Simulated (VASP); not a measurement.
# Cl (Fm-3m) in VASP: single point with LDA

Aim: the single point of Cl with LDA.

All numbers are computed with VASP 6.6.1; they aren't measurements. Logs are shortened: lines on timing, memory, paths and dates and some standing lists are left out, and cuts for length are marked.

### 1 The cell of the first run

It takes space group Fm-3m (No. 225, cubic). Conventional cell: a = 6.920 Å, b = 6.920 Å, c = 6.920 Å, α = 90.00°, β = 90.00°, γ = 90.00°.

### 2 Single point, LDA

Contents of INCAR:

```
SYSTEM = Cl
PREC     = Accurate       ! precision mode
ENCUT    = 500            ! plane-wave cutoff, eV
EDIFF    = 1E-6           ! SCF threshold, eV
ISMEAR   = -1             ! smearing method
SIGMA    = 0.1            ! smearing width, eV
LREAL    = .False.        ! projectors in reciprocal space
LASPH    = .True.         ! aspherical terms in the spheres
NELM     = 120            ! most SCF steps
ALGO     = Normal         ! electronic algorithm
ISIF     = 2              ! what is computed and relaxed
LWAVE    = .False.        ! write WAVECAR
LCHARG   = .False.        ! write CHGCAR
NBANDS   = 10             ! bands
GGA_COMPAT= .False.
```

Contents of KPOINTS:

```
regular mesh
0
Gamma
  6 6 6
  0 0 0
```

Contents of POSCAR:

```
Cl
1.0
    0.0000000000      3.4600000000      3.4600000000
    3.4600000000      0.0000000000      3.4600000000
    3.4600000000      3.4600000000      0.0000000000
Cl
1
Direct
    0.0000000000      0.0000000000      0.0000000000
```

Potentials or basis: VASP PAW LDA potentials, release 64 (Cl).

On the command line:

```bash
> cat potpaw_LDA.64/Cl/POTCAR > POTCAR
> mpirun -np 1 vasp_std > vasp.out
```

OUTCAR:

```text
SYSTEM = Cl
   PREC = Accurate
   ENCUT = 500
   EDIFF = 1E-6
   ISMEAR = -1
   LREAL = .False.
   LASPH = .True.
   NELM = 120
   ISIF = 2

 ion  position               nearest neighbor table
   1  0.000  0.000  0.000-

  LATTYP: Found a face centered cubic cell.
 ALAT       =     6.9200000000

  Lattice vectors:

 A1 = (   0.0000000000,   3.4600000000,   3.4600000000)
 A2 = (   3.4600000000,   0.0000000000,   3.4600000000)
 A3 = (   3.4600000000,   3.4600000000,   0.0000000000)

Analysis of symmetry for initial positions (statically):
=====================================================================
 Subroutine PRICEL returns:
 Original cell was already a primitive cell.

 Routine SETGRP: Setting up the symmetry group for a
 face centered cubic supercell.

 Subroutine GETGRP returns: Found 48 space group operations
 (whereof 48 operations were pure point group operations)
 out of a pool of 48 trial point group operations.

The static configuration has the point symmetry O_h .

Analysis of symmetry for dynamics (positions and initial velocities):
=====================================================================
 Subroutine PRICEL returns:
 Original cell was already a primitive cell.

 Routine SETGRP: Setting up the symmetry group for a
 face centered cubic supercell.

 Subroutine GETGRP returns: Found 48 space group operations
 (whereof 48 operations were pure point group operations)
 out of a pool of 48 trial point group operations.

The dynamic configuration has the point symmetry O_h .

 Subroutine INISYM returns: Found 48 space group operations
 (whereof 48 operations are pure point group operations),
 and found     1 'primitive' translations

----------------------------------------------------------------------------------------

                                     Primitive cell

  volume of cell :      82.8435

  direct lattice vectors                    reciprocal lattice vectors
     0.000000000  3.460000000  3.460000000    -0.144508671  0.144508671  0.144508671
     3.460000000  0.000000000  3.460000000     0.144508671 -0.144508671  0.144508671
     3.460000000  3.460000000  0.000000000     0.144508671  0.144508671 -0.144508671

  length of vectors
     4.893178926  4.893178926  4.893178926     0.250296359  0.250296359  0.250296359

  position of ions in fractional coordinates (direct lattice)
     0.000000000  0.000000000  0.000000000

  ion indices of the primitive-cell ions
   primitive index   ion index
                 1           1

----------------------------------------------------------------------------------------

 KPOINTS: regular mesh

Automatic generation of k-mesh.
 Grid dimensions read from file:
 generate k-points for:    6    6    6

 Generating k-lattice:

  Cartesian coordinates                     Fractional coordinates (reciprocal lattice)
    -0.024084778  0.024084778  0.024084778     0.166666667  0.000000000  0.000000000
     0.024084778 -0.024084778  0.024084778     0.000000000  0.166666667  0.000000000
     0.024084778  0.024084778 -0.024084778     0.000000000  0.000000000  0.166666667

  Length of vectors
     0.041716060  0.041716060  0.041716060

  Shift w.r.t. Gamma in fractional coordinates (k-lattice)
     0.000000000  0.000000000  0.000000000

 Subroutine IBZKPT returns following result:
 ===========================================

 Found     16 irreducible k-points:

 Following reciprocal coordinates:
            Coordinates               Weight
  0.000000  0.000000  0.000000      1.000000
  0.166667  0.000000  0.000000      8.000000
  0.333333  0.000000  0.000000      8.000000
  0.500000  0.000000  0.000000      4.000000
  0.166667  0.166667  0.000000      6.000000
  0.333333  0.166667  0.000000     24.000000
[... 8 lines left out ...]
 -0.333333  0.333333  0.166667     24.000000
 -0.333333  0.500000  0.166667     12.000000
   k-points           NKPTS =     16   k-points in BZ     NKDIM =     16   number of bands    NBANDS=     10
   number of dos      NEDOS =    301   number of ions     NIONS =      1
   total plane-waves  NPLWV =  46656
   dimension x,y,z NGX =    36 NGY =   36 NGZ =   36
   dimension x,y,z NGXF=    72 NGYF=   72 NGZF=   72
   ions per type =               1
   NGX,Y,Z   is equivalent  to a cutoff of  12.23, 12.23, 12.23 a.u.
   NGXF,Y,Z  is equivalent  to a cutoff of  24.46, 24.46, 24.46 a.u.
 SYSTEM =  Cl
   PREC   = accura    normal or accurate (medium, high low for compatibility)
   ISTART =      0    job   : 0-new  1-cont  2-samecut
   ICHARG =      2    charge: 1-file 2-atom 10-const
   ISPIN  =      1    spin polarized calculation?
   LNONCOLLINEAR =      F non collinear calculations
   LSORBIT =      F    spin-orbit coupling
   LASPH  =      T    aspherical Exc in radial PAW
   ENCUT  =  500.0 eV  36.75 Ry    6.06 a.u.   8.92  8.92  8.92*2*pi/ulx,y,z
   NELM   =    120;   NELMIN=  2; NELMDL= -5     # of ELM steps
   EDIFF  = 0.1E-05   stopping-criterion for ELM
   LREAL  =      F    real-space projection
   EDIFFG = 0.1E-04   stopping-criterion for IOM
   NSW    =      0    number of steps for IOM
   IBRION =     -1    ionic relax: 0-MD 1-quasi-New 2-CG
   NFREE  =      0    steps in history (QN), initial steepest desc. (CG)
   ISIF   =      2    stress and relaxation
   ISYM   =      2    0-nonsym 1-usesym 2-fastsym
   POTIM  = 0.5000    time-step for ionic-motion
   TEBEG  =    0.0;   TEEND  =   0.0 temperature during run
   PSTRESS=    0.0 pullay stress
   NELECT =       7.0000    total number of electrons
   NUPDOWN=      -1.0000    fix difference up-down
   EMIN   =  10.00;   EMAX   =-10.00  energy-range for DOS
   EFERMI =   0.00;   METHOD = LEGACY
   ISMEAR =    -1;   SIGMA  =   0.10  broadening in eV -4-tet -1-fermi 0-gaus
   EFERMI_NEDOS =   21; number of points for ismear=-14 and -15
   IALGO  =     38    algorithm
   IMIX   =      4    mixing-type and parameters
     AMIX     =   0.40;   BMIX     =  1.00
     AMIX_MAG =   1.60;   BMIX_MAG =  1.00
  volume/ion in A,a.u.               =      82.84       559.06
  Fermi-wavevector in a.u.,A,eV,Ry     =   0.718381  1.357543  7.021573  0.516071
  Thomas-Fermi vector in A             =   1.807304
   LORBIT       =      0    0 simple, 1 ext, 2 COOP (PROOUT), +10 PAW based schemes
   GGA     = CA    functional components
   LHFCALC =     F    Hartree Fock is set to
   AEXX    =    0.0000 exact exchange contribution
   IVDW    =     0    specifies the selected vdW correction
   LEPSILON=     F    determine dielectric tensor
   LRPA    =     F    only Hartree local field effects (RPA)
 non-spin polarized calculation
  energy-cutoff  :      500.00
  volume of cell :       82.84
 maximum number of plane-waves:      2126
   NGX = 17   NGY = 17   NGZ = 17

 number of electron       7.0000001 magnetization

 Free energy of the ion-electron system (eV)
  ---------------------------------------------------
  ext. energy  EPLUGINS =         0.00000000
  ---------------------------------------------------
  free energy    TOTEN  =        -0.32963131 eV

  energy without entropy =       -0.08251900  energy(sigma->0) =       -0.20607516

 E-fermi :  -6.2871     XC(G=0):  -4.7070

 val. band max:       -6.3352173948   @ k =   0.0000   0.0000   0.0000
 cond. band min:       0.3254632737   @ k =   0.0000   0.0000   0.0000
 fundamental gap:      6.6606806685
 Fermi energy:        -6.2870727850

 k-point     1 :       0.0000    0.0000    0.0000
  band No.  band energies     occupation
      1     -18.4658      2.00000
      2      -6.3352      1.23618
      3      -6.3352      1.23618
      4      -6.3352      1.23618
      5       0.3255      0.00000
      6       6.0752      0.00000
      7       6.0752      0.00000
      8       6.0752      0.00000
      9       7.6558      0.00000
     10       7.6558      0.00000

 k-point     2 :       0.1667    0.0000    0.0000
  band No.  band energies     occupation
      1     -18.4597      2.00000
      2      -6.4245      1.59619
      3      -6.3452      1.28289
      4      -6.3452      1.28289
      5       0.6908      0.00000
      6       5.2858      0.00000
      7       6.1812      0.00000
      8       6.1812      0.00000
      9       7.3377      0.00000
     10       7.3377      0.00000

 k-point     3 :       0.3333    0.0000    0.0000
  band No.  band energies     occupation
      1     -18.4474      2.00000
      2      -6.5910      1.90866
      3      -6.3650      1.37108
      4      -6.3650      1.37108
      5       1.6186      0.00000
      6       4.1288      0.00000
      7       5.9857      0.00000
      8       5.9857      0.00000
      9       7.8135      0.00000
     10       7.8136      0.00000

 k-point     4 :       0.5000    0.0000    0.0000
  band No.  band energies     occupation
      1     -18.4413      2.00000
      2      -6.6692      1.95713
      3      -6.3748      1.41259
      4      -6.3748      1.41259
      5       2.4983      0.00000
      6       3.2557      0.00000
      7       5.8089      0.00000
      8       5.8089      0.00000
      9       8.1309      0.00000
     10       8.7174      0.00000

 k-point     5 :       0.1667    0.1667    0.0000
  band No.  band energies     occupation
      1     -18.4577      2.00000
      2      -6.4228      1.59047
      3      -6.3636      1.36504
      4      -6.3636      1.36504
      5       0.8092      0.00000
      6       5.2638      0.00000
      7       6.2085      0.00000
      8       6.2085      0.00000
      9       6.3425      0.00000
     10       7.8876      0.00000

 k-point     6 :       0.3333    0.1667    0.0000
  band No.  band energies     occupation
      1     -18.4475      2.00000
      2      -6.5435      1.85712
      3      -6.3895      1.47167
      4      -6.3875      1.46396
      5       1.5476      0.00000
      6       4.4944      0.00000
      7       5.4040      0.00000
      8       6.2342      0.00000
      9       6.8400      0.00000
     10       8.2280      0.00000
[... 79 lines left out ...]
 k-point    13 :       0.5000    0.5000    0.0000
  band No.  band energies     occupation
      1     -18.4333      2.00000
      2      -6.6422      1.94425
      3      -6.4475      1.66511
      4      -6.4475      1.66511
      5       2.8666      0.00000
      6       4.0678      0.00000
      7       4.0822      0.00000
      8       7.1252      0.00000
      9       7.1252      0.00000
     10       8.0942      0.00000

 k-point    14 :       0.5000    0.3333    0.1667
  band No.  band energies     occupation
      1     -18.4393      2.00000
      2      -6.5835      1.90188
      3      -6.4645      1.70988
      4      -6.4037      1.52486
      5       2.3585      0.00000
      6       4.2455      0.00000
      7       4.5059      0.00000
      8       6.1494      0.00000
      9       7.2086      0.00000
     10       8.3336      0.00000

 k-point    15 :      -0.3333    0.3333    0.1667
  band No.  band energies     occupation
      1     -18.4352      2.00000
      2      -6.5900      1.90772
      3      -6.5049      1.79650
      4      -6.4218      1.58740
      5       3.3530      0.00000
      6       3.4350      0.00000
      7       4.4060      0.00000
      8       5.7806      0.00000
      9       7.4540      0.00000
     10       8.3158      0.00000

 k-point    16 :      -0.3333    0.5000    0.1667
  band No.  band energies     occupation
      1     -18.4333      2.00000
      2      -6.5948      1.91190
      3      -6.4975      1.78258
      4      -6.4527      1.67950
      5       3.2555      0.00000
      6       4.0430      0.00000
      7       4.0447      0.00000
      8       5.5588      0.00000
      9       7.6884      0.00000
     10       8.5828      0.00000

------------------------ aborting loop because EDIFF is reached ----------------------------------------

  FORCE on cell =-STRESS in cart. coord.  units (eV):
  Direction    XX          YY          ZZ          XY          YZ          ZX
  --------------------------------------------------------------------------------------
  -------------------------------------------------------------------------------------
  Total       -0.2359154     -0.2359154     -0.2359154      0.0000000     -0.0000000     -0.0000000
  in kB       -4.5625606     -4.5625606     -4.5625606      0.0000000     -0.0000000     -0.0000000
  external PRESSURE =      -4.5625606 kB  Pullay stress =       0.0000000 kB

 VOLUME and BASIS-vectors are now :
 -----------------------------------------------------------------------------
  energy-cutoff  :      500.00
  volume of cell :       82.84
      direct lattice vectors                 reciprocal lattice vectors
     0.000000000  3.460000000  3.460000000    -0.144508671  0.144508671  0.144508671
     3.460000000  0.000000000  3.460000000     0.144508671 -0.144508671  0.144508671
     3.460000000  3.460000000  0.000000000     0.144508671  0.144508671 -0.144508671

 POSITION                                       TOTAL-FORCE (eV/Angst)
 -----------------------------------------------------------------------------------
      0.00000      0.00000      0.00000        -0.000000     -0.000000     -0.000000
 -----------------------------------------------------------------------------------
    total drift:                               -0.000000      0.000000      0.000000

  FREE ENERGIE OF THE ION-ELECTRON SYSTEM (eV)
  ---------------------------------------------------
  free  energy   TOTEN  =        -0.3296313107 eV

  energy  without entropy=       -0.0825190018  energy(sigma->0) =       -0.20607516
```

Run time: 7.8 s. Hardware: 1 thread of Intel Xeon 8481C, shared host; peak memory 0.16 GiB.

Results:

```
Free energy            : -0.3296 eV
Pressure               : -0.5 GPa
Band gap on the k mesh : zero (an odd number of electrons rules out a gap without spin polarisation)
```

Levels at points of the mesh, in eV from the Fermi level:
```
           k point  band 2  band 3  band 4  band 5  band 6  band 7
(0.00, 0.00, 0.00)   -0.05   -0.05   -0.05    6.61   12.36   12.36
(0.50, 0.00, 0.00)   -0.38   -0.09   -0.09    8.79    9.54   12.10
(0.50, 0.50, 0.00)   -0.36   -0.16   -0.16    9.15   10.35   10.37
```

Caveat: the nearest neighbours stand farther apart than a usual bond; an odd number of electrons without spin polarisation forces a metal; a magnetic or distorted state may lie lower.

The gap in the log of VASP goes by the Fermi energy; the results here count the filled bands.